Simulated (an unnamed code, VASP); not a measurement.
## CuCl in two plane-wave programs

One calculation is typed for both programs; each brings its own data sets. How far apart do they land? The structure shown is the end of the unnamed-code relaxation below.

Program: the unnamed code. Level of theory: plane waves, with VASP 6.6.1 beside it; LDA. Results are calculated unless marked as measured.

## 1. Starting point

The structure is cubic, space group F-43m (No. 216). The conventional cell has a = 5.259 Å, b = 5.259 Å, c = 5.259 Å, α = 90.00°, β = 90.00°, γ = 90.00°. Cu has 4 Cl at 2.28 Å nearest. Nearest to Cl lie 4 Cu at 2.28 Å. Farther neighbours and most contacts between anions are not listed.

## 2. The unnamed code: relaxation, LDA

The unnamed code runs on its PAW soft_1 files.

This run makes the geometry at which the two programs are then compared.

The input, input.yaml:

```yaml
crystal:
  lattice:
    - [1.8592711393, 1.0734506928, 3.0359191968]
    - [-1.8592711393, 1.0734506928, 3.0359191968]
    - [0.0, -2.1469013856, 3.0359191968]
  atoms:
    - { symbol: Cu, position: [0.9914895357, 0.9914895357, 0.9914895357] }
    - { symbol: Cl, position: [0.2415104643, 0.2415104643, 0.2415104643] }
kpoints:
  mp_grid: { grid: [9, 9, 9] }
hamiltonian:
  xc: lda
  pseudopotentials: { kind: paw, paw: { folder: soft_1 }, xc_functional: pbe }
scf:
  occupations: { method: fixed }
output:
  forces: true
  stress: true
  eigenvalues: true
relax:
  adjacent_minimum: "off"
  f_tol: 0.001
  max_steps: 60
  cell: { stress_tol: 0.01, fix: [volume] }
```

On the command line:

```bash
$ dft run input.yaml --threads 4 --pin off --max-ram 10240MiB --backend cpu --events-out ev --progress --plain --runs-dir out
```

Numbers of over 12 decimals in the logs are rounded to 6 here.

What it wrote:

```text
Engine: dft, x86_64-unknown-linux-gnu
Pseudopotentials: kind: paw
Pseudopotential: Cu, paw, valence charge 19, recommended cutoff 420 eV (normal), soft_1/Cu.paw
Pseudopotential: Cl, paw, valence charge 7, recommended cutoff 420 eV (normal), soft_1/Cl.paw
Functional definition: SPW92
  exchange = slater_x
  correlation = pw_c
Crystal: 2 atoms, lattice volume = 36.355 Å³
Basis set: ecut = 420 eV, 725 PW (Γ)
Bands: 17, of which v1, the nominal top of the filled ones, is band 13 counted from 1 (12 counted from 0)
Symmetry: 6 space group operations
Space group: R3m (ITA 160), of the structure as read, at distance tolerance 3.3e-5 Å
k-points: 85 of 729 (time reversal used)
Non-local potential: Cu, projectors of the file, l = 0: 3, l = 1: 2, l = 2: 3, l = 3: 1
Non-local potential: Cl, projectors of the file, l = 0: 2, l = 1: 2, l = 2: 1
PAW form: soft (Blöchl's): semilocal exchange-correlation on the pseudo side does not see the compensation charge
PAW frozen core: Cu, regenerated for the run's functional, and the local potential with it (the file was generated under x = pbe(κ = 0.804, μ = 0.219515), c = pbe(β = 0.066725))
PAW frozen core: Cl, regenerated for the run's functional, and the local potential with it (the file was generated under x = pbe(κ = 0.804, μ = 0.219515), c = pbe(β = 0.066725))
PAW one-centre angular grid: Cu, 590 points (default); XC on 64 Gauss nodes
PAW one-centre angular grid: Cl, 110 points (default); XC on 64 Gauss nodes
Initial density: superposition of atomic densities (chi_scale 0.1, normalization cell, long waves kept (reshape's long-wave potential 0.00 eV rms))
Initial wavefunctions: pseudopotential atomic-orbital guess
Functional: x = slater, c = lda
SCF iter   1: F=—  HF=-7601.268708 eV  |F-HF|=—  |Δ(HF+E_count)|=         —  Δρ=9.09e-2  dr2=2.77e0  ethr=3.10e-3  ⟨swp⟩=5.2  Hψ=6651  notcnv=0  defer=160
preconditioner: auto → none  [insulator: Δε(μ)=1.636 eV  Ē_g=11.703 eV  n_scr=14 (ndim 8)  ℏωp=26.1 eV  f_vac=0.062  ε∞_Penn≈6.0]
SCF iter   2: F=—  HF=-7601.476867 eV  |F-HF|=—  |Δ(HF+E_count)|=   2.08e-1  Δρ=1.59e-1  dr2=5.27e0  ethr=3.10e-3  ⟨swp⟩=3.2  Hψ=3847  notcnv=0  defer=139
SCF iter   3: F=—  HF=-7600.562786 eV  |F-HF|=—  |Δ(HF+E_count)|=   9.14e-1  Δρ=2.98e-2  dr2=1.16e-1  ethr=3.10e-3  ⟨swp⟩=2.9  Hψ=3300  notcnv=0  defer=137
SCF iter   4: F=—  HF=-7600.560757 eV  |F-HF|=—  |Δ(HF+E_count)|=   2.03e-3  Δρ=1.97e-2  dr2=6.19e-2  ethr=4.48e-4  ⟨swp⟩=2.0  Hψ=2715  notcnv=0  defer=151
SCF iter   5: F=—  HF=-7600.568800 eV  |F-HF|=—  |Δ(HF+E_count)|=   8.04e-3  Δρ=8.44e-3  dr2=1.40e-2  ethr=2.38e-4  ⟨swp⟩=2.0  Hψ=2036  notcnv=0  defer=168
SCF iter   6: F=—  HF=-7600.568025 eV  |F-HF|=—  |Δ(HF+E_count)|=   7.75e-4  Δρ=8.57e-4  dr2=1.86e-4  ethr=5.38e-5  ⟨swp⟩=2.1  Hψ=1997  notcnv=0  defer=168
SCF iter   7: F=—  HF=-7600.568005 eV  |F-HF|=—  |Δ(HF+E_count)|=   2.02e-5  Δρ=2.15e-4  dr2=1.19e-5  ethr=7.16e-7  ⟨swp⟩=2.5  Hψ=2053  notcnv=0  defer=54
SCF iter   8: F=—  HF=-7600.567999 eV  |F-HF|=—  |Δ(HF+E_count)|=   6.14e-6  Δρ=7.58e-5  dr2=1.38e-6  ethr=4.56e-8  ⟨swp⟩=2.4  Hψ=1951  notcnv=0
SCF iter   9: F=-7600.567998 eV  HF=-7600.567998 eV  |F-HF|=1.44e-8  |Δ(HF+E_count)|=   2.22e-7  Δρ=8.82e-6  dr2=1.74e-8  ethr=3.85e-10  ⟨swp⟩=6.0  Hψ=8195  notcnv=0
SCF 1 converged in 9 iterations: F = -7600.567998 eV  dr2 = 1.74e-8
  greatest PAW one-centre occupation: 1.001 electrons in one spin orbital (limit 2), on the Cu atom at site 0 (counted from 0), in its partial waves of l = 0
relax step   1: F+E_penalty+E_count = -7600.56799846 eV  Δ(F+E_penalty+E_count) = +0.000e0 eV  max|allowed force component| = 6.885e-5 eV/Å  Δτ_max = 0.0000 Å  P = -2.041 GPa  Ω = 36.355 Å³  fix = [volume]  reactions: volume -2.041 GPa  (9 SCF iters, dr2 threshold 1.00e-7 eV, accepted)
Initial density: handed on by an earlier stage of this run
Initial wavefunctions: pseudopotential atomic-orbital guess (no wavefunctions were taken with the density)
iter 1 solved again at ethr=2.09e-6 eV; its pass at ethr=3.10e-3 eV (dr2=5.44e-4 eV) is discarded
SCF iter   1: F=—  HF=-7600.568000 eV  |F-HF|=—  |Δ(HF+E_count)|=         —  Δρ=7.51e-6  dr2=1.97e-8  ethr=2.09e-6  ⟨swp⟩=3.0  Hψ=9821  notcnv=0  defer=168
eigensolver tolerance schedule: the retry pair's looser diagonalisation over-reported the residual by 27549.94 of it (diagonalisation noise at an unbounded share of the residual, at the tolerance the schedule requests for it); recorded, not acted on — ethr = c·dr2/N_el stays at c = 1.0e-1
preconditioner: auto → none  [insulator: Δε(μ)=0.572 eV  Ē_g=10.765 eV  n_scr=14 (ndim 8)  ℏωp=26.1 eV  f_vac=0.106  ε∞_Penn≈6.9]
SCF iter   2: F=—  HF=-7600.567999 eV  |F-HF|=—  |Δ(HF+E_count)|=   1.68e-6  Δρ=2.72e-5  dr2=1.82e-7  ethr=7.59e-11  ⟨swp⟩=4.4  Hψ=3774  notcnv=0  defer=145
SCF iter   3: F=—  HF=-7600.567998 eV  |F-HF|=—  |Δ(HF+E_count)|=   3.35e-8  Δρ=1.03e-5  dr2=3.01e-8  ethr=7.59e-11  ⟨swp⟩=2.1  Hψ=2511  notcnv=0  defer=145
SCF iter   4: F=—  HF=-7600.567998 eV  |F-HF|=—  |Δ(HF+E_count)|=   4.64e-9  Δρ=5.90e-6  dr2=8.48e-9  ethr=7.59e-11  ⟨swp⟩=1.3  Hψ=1594  notcnv=0  defer=145
SCF iter   5: F=—  HF=-7600.567998 eV  |F-HF|=—  |Δ(HF+E_count)|=   1.59e-9  Δρ=1.70e-6  dr2=7.09e-10  ethr=3.26e-11  ⟨swp⟩=2.0  Hψ=1871  notcnv=0  defer=145
SCF iter   6: F=—  HF=-7600.567998 eV  |F-HF|=—  |Δ(HF+E_count)|=  1.37e-10  Δρ=8.95e-8  dr2=2.28e-12  ethr=2.73e-12  ⟨swp⟩=2.0  Hψ=1884  notcnv=0  defer=145
SCF iter   7: F=-7600.567998 eV  HF=-7600.567998 eV  |F-HF|=0.00e0  |Δ(HF+E_count)|=  9.09e-13  Δρ=1.07e-8  dr2=2.04e-14  ethr=1.00e-12  ⟨swp⟩=8.5  Hψ=7538  notcnv=0
SCF 2 converged in 7 iterations: F = -7600.567998 eV  dr2 = 2.04e-14
relax step   2: F+E_penalty+E_count = -7600.56799848 eV  Δ(F+E_penalty+E_count) = -1.136e-8 eV  max|allowed force component| = 6.853e-5 eV/Å  Δτ_max = 0.0000 Å  P = -2.040 GPa  Ω = 36.355 Å³  fix = [volume]  reactions: volume -2.040 GPa  stress off target by 1.74e-3 GPa on what of the cell is left free  SCF on the basis re-selected at this cell (its energy is not comparable with the rows above)  (7 SCF iters)
basis re-selected at this cell: Δ(F+E_penalty+E_count) = -1.136e-8 eV, ΔP = +0.001 GPa vs the last step (what re-selecting the basis moved, of the pressure what is left beyond the Pulay correction that the steps carried, after the strain that the cell walked since its last selection, with what the two solves' SCF thresholds leave and, on support functions, any second-order correction that the steps lacked; it is no m [...]
SCF converged after 7 iterations
Free energy (F): -7600.567998 eV
Harris-Foulkes:  -7600.567998 eV  (|F-HF|=0.00e0)
Internal energy: -7600.567998 eV  (E = F + TS)
E sigma→0 (E₀):  -7600.567998 eV
Fermi energy:    8.007426 eV
--- Per-component energies (eV) ---
  E_band       = -506.083906
  E_kinetic    = 414.779004
  E_local      = -6179.785702  (includes V_loc(G=0)·N_el)
  E_nonlocal   = 940.750896
  E_hartree    = 2641.992588
  E_xc         = -173.345935
  E_vxc        = -203.005419  (∫ρ·V_xc dr)
  E_paw        = -2379.851196  (= ΣΔE_a)
  E_vpaw       = -762.808737  (= ΣTr[D̂ρ^β])
  E_aug_tail   = 0.000887  (compensation charges beyond the density's cutoff)
  E_ewald      = -2865.748693
  E_core_change = 0.640153  (= ΣΔE_core)
  E_smearing   = -0.000000  (= −TS)
  E_closure    = 0.000000  (closes the sum)
  Σ components = -7600.567998   (vs F -7600.567998, Δ=0.00e0)
--- Forces (eV/Å), atoms counted from 1 ---
  atom   1  Cu     0.00000000     0.00000000     0.00006858
  atom   2  Cl     0.00000000     0.00000000    -0.00006849
  max |Σ_I F_I| component: 8.62e-8 eV/Å
--- Stress (GPa, compression-positive) ---
       -2.040978      -0.000000       0.000000
        0.000000      -2.040978       0.000000
        0.000000       0.000000      -2.038363
  P = ⅓ Tr σ = -2.0401 GPa (-20.401 kbar)
--- Band table (eV; the first three rows and the last of 85) ---
  k-point 0: bands = [... 9 lower, 6.1479, 8.0072, 8.0074, 8.0074, 8.5790, 14.5671, 14.5671, 14.5684]
  k-point 1: bands = [... 9 lower, 6.1385, 7.6068, 7.9333, 7.9334, 9.1937, 14.3023, 14.7488, 14.7498]
  k-point 2: bands = [... 9 lower, 6.1327, 7.0785, 7.7429, 7.7430, 10.1244, 14.0148, 15.0765, 15.0771]
  k-point 84: bands = [... 9 lower, 6.2072, 6.3326, 7.1318, 7.2721, 11.3744, 14.2382, 15.3207, 15.4240]
--- Relaxed structure (1 steps of the walk, 1 accepted, 1 SCFs on fresh bases) ---
  F+E_penalty+E_count = -7600.56799848 eV   max|allowed force component| = 6.853e-5 eV/Å   (the final SCF, on the basis selected at the relaxed cell)
  cell:  # Å, volume = 36.3552 Å³
    - [1.859271, 1.073451, 3.0359191968]
    - [-1.859271, 1.073451, 3.0359191968]
    - [0.0, -2.146901, 3.0359191968]
  atoms:
    - { symbol: Cu, position: [0.9914895357, 0.9914895357, 0.9914895357] }
    - { symbol: Cl, position: [0.2415104643, 0.2415104643, 0.2415104643] }
```

Wall time 1.7 s (4 threads of Intel Xeon 6975P-C (Granite Rapids), shared host); peak memory 0.44 GiB.

## 3. VASP: single point, LDA

The same cell, functional (in two slightly different forms) and mesh now go to VASP, with its own data sets.

Lines of VASP's logs that name or quote its potential files are left out.

The input, INCAR:

```
SYSTEM = CuCl
PREC = Accurate
ENCUT = 600
EDIFF = 1E-06
NELM = 120
ISMEAR = 0
SIGMA = 0.01
LREAL = .FALSE.
ALGO = Normal
GGA = PW92
NBANDS = 15
LASPH = .TRUE.
LORBIT = 11
LWAVE = .FALSE.
LCHARG = .FALSE.
ISIF = 2
GGA_COMPAT = .FALSE.
EFERMI = MIDGAP
```

The input, POSCAR:

```
CuCl
1.0
    1.8592711393      1.0734506928      3.0359191968
   -1.8592711393      1.0734506928      3.0359191968
    0.0000000000     -2.1469013856      3.0359191968
Cu Cl
1 1
Direct
    0.9914895357      0.9914895357      0.9914895357
    0.2414895357      0.2414895357      0.2414895357
```

The input, KPOINTS:

```
Automatic mesh
0
Gamma
9 9 9
0 0 0
```

Potentials, in the order of the species: Cu and Cl (LDA family, release 64).

On the command line:

```bash
$ mpirun -np 1 vasp_std
```

What it wrote:

```text
[banner, memory and clock lines left out]
running    1 mpi-ranks, on    1 nodes
 distrk:  each k-point on    1 cores,    1 groups
 distr:  one band on    1 cores,    1 groups

 POSCAR found type information on POSCAR CuCl
 POSCAR found :  2 types and       2 ions
|                                                                             |
|               ----> ADVICE to this user running VASP <----                  |
|                                                                             |
|     You enforced a specific xc type in the INCAR file but a different       |
|     [... a line on the potential file left out ...]
|     I HOPE YOU KNOW WHAT YOU ARE DOING!                                     |
|                                                                             |

 LDA part: xc-table for (Slater(with rela. corr.)+PW92), standard interpolation
 POSCAR, INCAR and KPOINTS ok, starting setup
 FFT: planning ... GRIDC
 FFT: planning ... GRID_SOFT
 FFT: planning ... GRID
 WAVECAR not read
 entering main loop
       N       E                     dE             d eps       ncg     rms          rms(c)
DAV:   1     0.122823095290E+03    0.12282E+03   -0.94014E+03  2573   0.173E+03
DAV:   2     0.295979491330E+01   -0.11986E+03   -0.11052E+03  2690   0.303E+02
DAV:   3    -0.778046018037E+01   -0.10740E+02   -0.10574E+02  3343   0.932E+01
DAV:   4    -0.805662767900E+01   -0.27617E+00   -0.27588E+00  2988   0.140E+01
DAV:   5    -0.806723496661E+01   -0.10607E-01   -0.10606E-01  3726   0.305E+00    0.625E+00
DAV:   6    -0.792417824591E+01    0.14306E+00   -0.21551E+00  2900   0.444E+01    0.378E+00
DAV:   7    -0.780536879176E+01    0.11881E+00   -0.62355E-01  2900   0.249E+01    0.207E+00
DAV:   8    -0.779947699846E+01    0.58918E-02   -0.16303E-02  3484   0.124E+00    0.621E-01
DAV:   9    -0.779783494085E+01    0.16421E-02   -0.45479E-03  3402   0.217E+00    0.457E-02
DAV:  10    -0.779786707569E+01   -0.32135E-04   -0.51039E-04  3846   0.324E-01    0.235E-02
DAV:  11    -0.779787318583E+01   -0.61101E-05   -0.37858E-05  4175   0.914E-02    0.120E-02
DAV:  12    -0.779787096455E+01    0.22213E-05   -0.44273E-06  3781   0.240E-02    0.815E-03
DAV:  13    -0.779787051534E+01    0.44921E-06   -0.11219E-06  1870   0.313E-02
   1 F= -.77978705E+01 E0= -.77978705E+01  d E =0.000000E+00
```

From OUTCAR (step 3):

```text
ion  position               nearest neighbor table
   1  0.991  0.991  0.991-   2 2.28   2 2.28   2 2.28   2 2.28
   2  0.241  0.241  0.241-   1 2.28   1 2.28   1 2.28   1 2.28

  LATTYP: Found a trigonal (rhomboedric) cell.
 ALAT       =     3.7183317400
 COS(alpha) =     0.4999433766

 Subroutine GETGRP returns: Found  6 space group operations
 (whereof  6 operations were pure point group operations)

The static configuration has the point symmetry C_3v.

 Found     85 irreducible k-points:

   k-points           NKPTS =     85   k-points in BZ     NKDIM =     85   number of bands    NBANDS=     15

   dimension x,y,z NGX =    30 NGY =   30 NGZ =   30
   dimension x,y,z NGXF=    60 NGYF=   60 NGZF=   60

   ENCUT  =  600.0 eV  44.10 Ry    6.64 a.u.   7.43  7.43  7.43*2*pi/ulx,y,z

   NELECT =      18.0000    total number of electrons

 k-points in reciprocal lattice and weights: Automatic mesh
   0.00000000  0.00000000  0.00000000       0.001
   0.11111111 -0.00000000  0.00000000       0.008
   0.22222222  0.00000000  0.00000000       0.008
   0.33333333 -0.00000000  0.00000000       0.008
   0.44444444  0.00000000  0.00000000       0.008
   0.11111111  0.11111111  0.00000000       0.008
   0.22222222  0.11111111  0.00000000       0.016
   0.33333333  0.11111111  0.00000000       0.016
   0.44444444  0.11111111  0.00000000       0.016
[...]
0.44444444  0.44444444  0.44444444       0.003
  -0.44444444  0.44444444  0.44444444       0.008

 average (electrostatic) potential at core
       1 -66.4529       2 -96.5558

 E-fermi :   4.7346

 k-point     1 :       0.0000    0.0000    0.0000
  band No.  band energies     occupation
    ...
      5       2.5768      2.00000
      6       2.5768      2.00000
      7       4.4326      2.00000
      8       4.4326      2.00000
      9       4.4328      2.00000
     10       5.0364      0.00000
     11      11.1311      0.00000
     12      11.1311      0.00000
     13      11.1324      0.00000
     14      16.4278      0.00000
    ...

 k-point     2 :       0.1111   -0.0000    0.0000
  band No.  band energies     occupation
    ...
      5       2.5674      2.00000
      6       2.5674      2.00000
      7       4.0366      2.00000
      8       4.3588      2.00000
      9       4.3590      2.00000
     10       5.6462      0.00000
     11      10.8475      0.00000
     12      11.3147      0.00000
     13      11.3158      0.00000
     14      15.8973      0.00000
    ...

 k-point     3 :       0.2222    0.0000    0.0000
  band No.  band energies     occupation
    ...
      5       2.5614      2.00000
      6       2.5615      2.00000
      7       3.5074      2.00000
      8       4.1691      2.00000
      9       4.1692      2.00000
     10       6.5810      0.00000
     11      10.5271      0.00000
     12      11.6440      0.00000
     13      11.6450      0.00000
     14      15.5100      0.00000
    ...

  Total       -0.4046694     -0.4046694     -0.4026855      0.0000000      0.0000000      0.0000000
  in kB      -17.8338301    -17.8338301    -17.7464009      0.0000000      0.0000000      0.0000000
  external PRESSURE =     -17.8046870 kB  Pullay stress =       0.0000000 kB

  energy-cutoff  :      600.00
  volume of cell :       36.36
      direct lattice vectors                 reciprocal lattice vectors
     1.859271139  1.073450693  3.035919197     0.268922584  0.155262527  0.109796510
    -1.859271139  1.073450693  3.035919197    -0.268922584  0.155262527  0.109796510
     0.000000000 -2.146901386  3.035919197     0.000000000 -0.310525053  0.109796510

 POSITION                                       TOTAL-FORCE (eV/Angst)
 -----------------------------------------------------------------------------------
      0.00000      0.00000      9.03025         0.000000      0.000000     -0.000313
      0.00000      0.00000      2.19943         0.000000      0.000000      0.000313
 -----------------------------------------------------------------------------------
    total drift:                               -0.000000      0.000000      0.000229

  FREE ENERGIE OF THE ION-ELECTRON SYSTEM (eV)
  ---------------------------------------------------
  free  energy   TOTEN  =        -7.7978705153 eV

  energy  without entropy=       -7.7978705153  energy(sigma->0) =       -7.79787052

 total charge
# of ion       s       p       d       tot
------------------------------------------
    1        0.315   0.317   9.380  10.011
    2        1.580   3.494   0.000   5.074
--------------------------------------------------
tot          1.895   3.810   9.380  15.085

[... 3 further parts left out ...]
```

This run has no spin polarisation, so a moment on Cu, if there is one, isn't seen.

## 4. Comparison

Known differences besides the potentials themselves: fixed occupations in the unnamed code, narrow Gaussian smearing in VASP; the data sets hold 26 valence electrons in the unnamed code (on its PAW soft_1 files) and 18 in VASP; the cutoff is 420 eV in the unnamed code and 600 eV in VASP; VASP's log shows a relativistic correction to its local exchange, the unnamed code's none; the unnamed code's pressure holds a Pulay correction, VASP's none. Total energies have different zeros and are not compared.

The two programs side by side:

```
              quantity  unnamed  VASP  difference
        pressure (GPa)   -2.04  -1.78       -0.26
gap on the k mesh (eV)   0.572  0.604      -0.032
```

A gap on the mesh is an upper bound, since the band edges may lie between its points.

## 5. Summary of results

| Property | Result |
| --- | --- |
| difference in gap on the k mesh (single point, LDA) | -0.032 eV |

The difference in gap on the k mesh is -0.032 eV (single point, LDA), within the 0.08 eV picked in this series as the mark of a large difference. The data sets hold unlike numbers of valence electrons (26 in the unnamed code and 18 in VASP), so part of the differences may come from the potentials. Such differences can come from data sets, numerical settings and the points named under the comparisons, not from the functional's error against experiment.

[Lines on the potential files, build, host, timing and source positions are cut from VASP's logs without a mark.]

[Logs are printed without paths, hosts, clocks, repeated set-up lines and the standing remarks that a program may print on its own settings, such as how far it seeks lower states.]

[Hosts, paths, dates, database ids (printed as entryN), source tags and the programs' standing remarks are cut or masked in the printed files.]

[VASP runs that did not converge can be left out without a line of their own.]
